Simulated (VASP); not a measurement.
# Co2Si: accuracy against cost in the plane-wave cutoff and PAW data sets

How sensitive are energy, pressure and forces of Co2Si to the plane-wave cutoff and PAW data sets? The series runs use LDA. The plane-wave cutoff tried: ENCUT = 160; ENCUT = 200; ENCUT = 240; ENCUT = 270; ENCUT = 310; ENCUT = 350; ENCUT = 430; ENCUT = 540. The PAW data sets tried: minimal 64: Co Si; recommended 54: Co Si; semicore 64: Co_sv Si; gw 64: Co_sv_GW Si_GW. The start is a cell from a database of measured crystal structures.

Main program and level: VASP 6.6.1; LDA, spin-polarised from a ferromagnetic start; plane waves and PAW (Co, Si), in the first sound run; inputs show where later runs differ.

Most raw output is cut from this account.

## 1. Set-up

Symmetry: Pnma, No. 62, orthorhombic system. Conventional cell: a = 4.918 Å, b = 3.738 Å, c = 7.109 Å, α = 90.00°, β = 90.00°, γ = 90.00°. Nearest to Co lie 5 Si at 2.34 to 2.57 Å and 5 Co at 2.50 to 2.59 Å. Co has 5 Si at 2.32 to 2.62 Å and 5 Co at 2.54 to 2.65 Å nearest. Si has 10 Co at 2.32 to 2.62 Å nearest. Farther neighbours are not listed.

## 2. Plane-wave cutoff: ENCUT = 160

The basis grows with ENCUT, and energy and stress both move with it. LDA, the lowest rung, knows the local density alone.

File INCAR:

```
SYSTEM = Co2Si
PREC = Accurate
ENCUT = 160
EDIFF = 1E-06
NELM = 100
ISMEAR = -1
SIGMA = 0.05
LREAL = .FALSE.
ALGO = Normal
GGA = CA
NBANDS = 72
ISPIN = 2
MAGMOM = 2 2 2 2 2 2 2 2 0 0 0 0
LASPH = .TRUE.
LMAXMIX = 4
LORBIT = 11
LWAVE = .FALSE.
LCHARG = .FALSE.
KPAR = 8
ISIF = 2
```

File POSCAR:

```
Co2Si
1.0
    4.9180000000      0.0000000000      0.0000000000
    0.0000000000      3.7380000000      0.0000000000
    0.0000000000      0.0000000000      7.1090000000
Co Si
8 4
Direct
    0.9620000000      0.7500000000      0.2180000000
    0.0380000000      0.2500000000      0.7820000000
    0.5380000000      0.2500000000      0.7180000000
    0.4620000000      0.7500000000      0.2820000000
    0.8260000000      0.7500000000      0.5620000000
    0.1740000000      0.2500000000      0.4380000000
    0.6740000000      0.2500000000      0.0620000000
    0.3260000000      0.7500000000      0.9380000000
    0.2980000000      0.7500000000      0.6110000000
    0.7020000000      0.2500000000      0.3890000000
    0.2020000000      0.2500000000      0.1110000000
    0.7980000000      0.7500000000      0.8890000000
```

File KPOINTS:

```
Automatic mesh
0
Gamma
5 6 3
0 0 0
```

Potentials, in the order of the species: Co and Si (PBE family, release 64).

The run is started by

```sh
> mpirun -np 8 vasp_std
```

Elapsed: 23 s, on 8 MPI ranks of AMD EPYC 7R43, shared host; peak memory 1.2 GiB.

The moments of the start collapse, so the state is non-magnetic; other starts or orders were not tried. The k-mesh is coarse for a metal. The PAW data sets were made with PBE, though LDA sets exist; this is a small mismatch.

This step gave:

```
electronic steps                                  : 16
electrons                                         : 88
bands                                             : 72
irreducible k points                              : 24
symmetry operations                               : 8
free energy (TOTEN)                               : -75.4964 eV
energy at zero smearing                           : -75.4477 eV
Fermi energy                                      : 10.39 eV
pressure                                          : -307.0 GPa
moment of the cell, from the last line of the log : 0.0105 μB
metallic                                          : yes
```

Spin moment in the PAW sphere by atom:

```csv
atom,spin moment in the PAW sphere (μB)
Co1,0.0020
Co2,0.0020
Co3,0.0020
Co4,0.0020
Co5,0.0020
Co6,0.0020
Co7,0.0020
Co8,0.0020
Si9,0.0000
Si10,0.0000
Si11,0.0000
Si12,0.0000
```

The series starts at -6.2873 eV an atom and -307.00 GPa, after 16 cycles in 23 s.

## 3. Plane-wave cutoff: ENCUT = 200

INCAR, as its differences from that of step 2:

```diff
@@ -2,3 +2,3 @@
 PREC = Accurate
-ENCUT = 160
+ENCUT = 200
 EDIFF = 1E-06
```

POSCAR is that of step 2.

KPOINTS is that of step 2.

The run is started by

```sh
> mpirun -np 8 vasp_std
```

Run time: 30 s. Hardware: 8 MPI ranks; peak memory 1.4 GiB.

The magnetic state follows from one typed start and may not be the lowest.

Against the run before the energy moves by -1413.31 meV an atom and the pressure by +218.66 GPa, after 15 cycles in 30 s.

## 4. Plane-wave cutoff: ENCUT = 240

INCAR, as its differences from that of step 3:

```diff
@@ -2,3 +2,3 @@
 PREC = Accurate
-ENCUT = 200
+ENCUT = 240
 EDIFF = 1E-06
```

POSCAR is that of step 3.

KPOINTS is that of step 3.

The run is started by

```sh
> mpirun -np 8 vasp_std
```

It took 44 s on 8 MPI ranks; peak memory 1.6 GiB.

Against the run before the energy moves by -216.06 meV an atom and the pressure by +57.69 GPa, after 18 cycles in 44 s.

## 5. Plane-wave cutoff: ENCUT = 270

INCAR, as its differences from that of step 4:

```diff
@@ -2,3 +2,3 @@
 PREC = Accurate
-ENCUT = 240
+ENCUT = 270
 EDIFF = 1E-06
```

POSCAR is that of step 4.

KPOINTS is that of step 4.

The run is started by

```sh
> mpirun -np 8 vasp_std
```

Run time: 44 s. Hardware: 8 MPI ranks; peak memory 1.8 GiB.

Against the run before the energy moves by -27.33 meV an atom and the pressure by +10.18 GPa, after 18 cycles in 44 s.

## 6. Plane-wave cutoff: ENCUT = 310

INCAR, as its differences from that of step 5:

```diff
@@ -2,3 +2,3 @@
 PREC = Accurate
-ENCUT = 270
+ENCUT = 310
 EDIFF = 1E-06
```

POSCAR is that of step 5.

KPOINTS is that of step 5.

The run is started by

```sh
> mpirun -np 8 vasp_std
```

It took 53 s on 8 MPI ranks; peak memory 2 GiB; 6.3 min of CPU time.

Against the run before the energy moves by -7.55 meV an atom and the pressure by +2.05 GPa, after 17 cycles in 53 s.

## 7. Plane-wave cutoff: ENCUT = 350

INCAR, as its differences from that of step 6:

```diff
@@ -2,3 +2,3 @@
 PREC = Accurate
-ENCUT = 310
+ENCUT = 350
 EDIFF = 1E-06
```

POSCAR is that of step 6.

KPOINTS is that of step 6.

The run is started by

```sh
> mpirun -np 8 vasp_std
```

Elapsed: 68 s, on 8 MPI ranks; peak memory 2.2 GiB; 8.2 min of CPU time.

Against the run before the energy moves by +1.06 meV an atom and the pressure by -0.25 GPa, after 17 cycles in 68 s.

## 8. Plane-wave cutoff: ENCUT = 430

INCAR, as its differences from that of step 7:

```diff
@@ -2,3 +2,3 @@
 PREC = Accurate
-ENCUT = 350
+ENCUT = 430
 EDIFF = 1E-06
```

POSCAR is that of step 7.

KPOINTS is that of step 7.

The run is started by

```sh
> mpirun -np 8 vasp_std
```

It took 72 s on 8 MPI ranks; peak memory 2.6 GiB.

Against the run before the energy moves by +3.79 meV an atom and the pressure by +0.20 GPa, after 17 cycles in 72 s.

## 9. Plane-wave cutoff: ENCUT = 540

INCAR, as its differences from that of step 8:

```diff
@@ -2,3 +2,3 @@
 PREC = Accurate
-ENCUT = 430
+ENCUT = 540
 EDIFF = 1E-06
```

POSCAR is that of step 8.

KPOINTS is that of step 8.

The run is started by

```sh
> mpirun -np 8 vasp_std
```

Elapsed: 83 s, on 8 MPI ranks; peak memory 3.1 GiB.

Against the run before the energy moves by +0.63 meV an atom and the pressure by +0.10 GPa, after 17 cycles in 83 s.

## 10. The plane-wave cutoff series as a table

This step: convergence of LDA results with the cutoff; plane waves and PAW (VASP 6.6.1).

No new run; the numbers come from the runs before.

Differences are taken from the run with ENCUT = 540. Results of the series, by row:

```csv
setting,status,energy less the reference (meV/atom),pressure (GPa),largest force difference (meV/Å),moment (μB),SCF cycles,wall time (s)
ENCUT = 160,converged,1659,-307,477.5,0.0105,16,23
ENCUT = 200,converged,245.5,-88.34,117.8,1.914,15,30
ENCUT = 240,converged,29.41,-30.65,35.45,1.755,18,44
ENCUT = 270,converged,2.078,-20.47,8.135,1.751,18,44
ENCUT = 310,converged,-5.47,-18.42,2.31,1.765,17,53
ENCUT = 350,converged,-4.411,-18.67,2.478,1.767,17,68
ENCUT = 430,converged,-0.6254,-18.48,0.271,1.768,17,72
ENCUT = 540,converged,0,-18.38,0,1.768,17,83
```

## 11. PAW data sets: minimal 64: Co Si

This step: LDA, spin-polarised from a ferromagnetic start; plane waves and PAW (Co, Si) (VASP 6.6.1).

Data sets differ in which electrons are valence and how hard the partial waves are.

INCAR, as its differences from that of step 9:

```diff
@@ -2,3 +2,3 @@
 PREC = Accurate
-ENCUT = 540
+ENCUT = 400
 EDIFF = 1E-06
```

POSCAR is that of step 9.

KPOINTS is that of step 9.

The run is started by

```sh
> mpirun -np 8 vasp_std
```

The job ended after 69 s (8 MPI ranks; peak memory 2.4 GiB; 8.3 min of CPU time).

Numbers from this step:

```yaml
free_energy_toten: -95.4243 eV
energy_at_zero_smearing: -95.3750 eV
pressure: -18.64 GPa
```

The series starts at -7.9479 eV an atom and -18.64 GPa, after 17 cycles in 69 s.

## 12. PAW data sets: recommended 54: Co Si

INCAR is that of step 11.

POSCAR is that of step 11.

KPOINTS is that of step 11.

Potentials, in the order of the species: Co and Si (PBE family, release 54).

The run is started by

```sh
> mpirun -np 8 vasp_std
```

Wall time 65 s (8 MPI ranks); peak memory 2.5 GiB; 7.8 min of CPU time.

With 88 valence electrons the pressure is -18.64 GPa, +0.00 GPa from the first of the series, after 17 cycles in 65 s.

## 13. PAW data sets: semicore 64: Co sv Si

This step: LDA, spin-polarised from a ferromagnetic start; plane waves and PAW (Co_sv, Si) (VASP 6.6.1).

INCAR, as its differences from that of step 12:

```diff
@@ -2,3 +2,3 @@
 PREC = Accurate
-ENCUT = 400
+ENCUT = 510
 EDIFF = 1E-06
@@ -10,3 +10,3 @@
 GGA = CA
-NBANDS = 72
+NBANDS = 110
 ISPIN = 2
```

POSCAR is that of step 12.

KPOINTS is that of step 12.

Potentials, in the order of the species: Co_sv and Si (PBE family, release 64).

The run is started by

```sh
> mpirun -np 8 vasp_std
```

Elapsed: 2.7 min, on 8 MPI ranks; peak memory 3.9 GiB; 20 min of CPU time.

With 152 valence electrons the pressure is -20.49 GPa, -1.85 GPa from the first of the series, after 17 cycles in 2.7 min.

## 14. PAW data sets: GW 64: Co sv GW Si GW

This step: LDA, spin-polarised from a ferromagnetic start; plane waves and PAW (Co_sv_GW, Si_GW) (VASP 6.6.1).

INCAR is that of step 13.

POSCAR is that of step 13.

KPOINTS is that of step 13.

Potentials, in the order of the species: Co_sv_GW and Si_GW (PBE family, release 64).

The run is started by

```sh
> mpirun -np 8 vasp_std
```

Wall time 4 min (8 MPI ranks); peak memory 4.3 GiB; 30 min of CPU time.

With 152 valence electrons the pressure is -21.34 GPa, -2.71 GPa from the first of the series, after 19 cycles in 4 min.

## 15. The PAW data sets series as a table

This step: convergence of LDA results with the datasets; plane waves and PAW (VASP 6.6.1).

No new run; the numbers come from the runs before.

Differences are taken from the run with minimal 64: Co Si. Results of the series, by row:

```csv
setting,status,pressure (GPa),largest force difference (meV/Å),moment (μB),SCF cycles,wall time (s)
"minimal 64: Co Si, 400 eV",converged,-18.64,0,1.768,17,69
"recommended 54: Co Si, 400 eV",converged,-18.64,0,1.768,17,65
"semicore 64: Co_sv Si, 510 eV",converged,-20.49,11.8,1.793,17,163
"gw 64: Co_sv_GW Si_GW, 510 eV",converged,-21.34,18.22,1.764,19,242.1
```

## 16. Outcome

| Item | Value |
| --- | --- |
| plane-wave cutoff from which the energy stays within 10 meV/atom of the reference | ENCUT = 270 |
| plane-wave cutoff from which the energy stays within 1 meV/atom of the reference | ENCUT = 430 |
| plane-wave cutoff from which the pressure stays within 0.2 GPa of the reference | ENCUT = 430 |
| spread of the pressure over the plane-wave cutoff | 289 GPa |
| spread of the energy over the plane-wave cutoff | 1664 meV/atom |
| spread of the pressure over the PAW data sets | 2.71 GPa |

In words: From ENCUT = 430 on, the energy stays within 1 meV an atom of the reference, at 87 % of its time. The pressure holds within 0.2 GPa from ENCUT = 430 on. These cutoffs are 0.6 to 2 times the default of the data sets, about 270 eV; at the default the run is off by +2.1 meV an atom, -2.09 GPa, 8.1 meV/Å in forces, and at 1.3 times by -4.4 meV an atom, -0.29 GPa, 2.5 meV/Å in forces. Energy differences between like cells converge faster than these totals. The choice of data set moves the pressure between -21.34 GPa (gw 64: Co_sv_GW Si_GW) and -18.64 GPa (minimal 64: Co Si); the cutoffs differ too (400 and 510 eV). Differences are taken from the run with ENCUT = 540, which is itself not the exact limit. Data sets differ in their zero of energy, so energies are not compared. The runs at ENCUT = 160; ENCUT = 200; ENCUT = 240; ENCUT = 270 are over 30 meV an atom or 2 GPa off and describe the material poorly.

[Lines on the potential files, build, host, timing and source positions are cut from VASP's logs without a mark.]

[Logs are printed without paths, hosts, clocks, repeated set-up lines and the standing remarks that a program may print on its own settings, such as how far it seeks lower states.]

[Hosts, paths, dates, database ids (printed as entryN), source tags and the programs' standing remarks are cut or masked in the printed files.]

[A measured line is paired with the nearest computed mode of its activity, which favours agreement.]

[In band tables of VASP the shares of atoms and orbitals are scaled to a sum of 1 inside the atoms' spheres.]
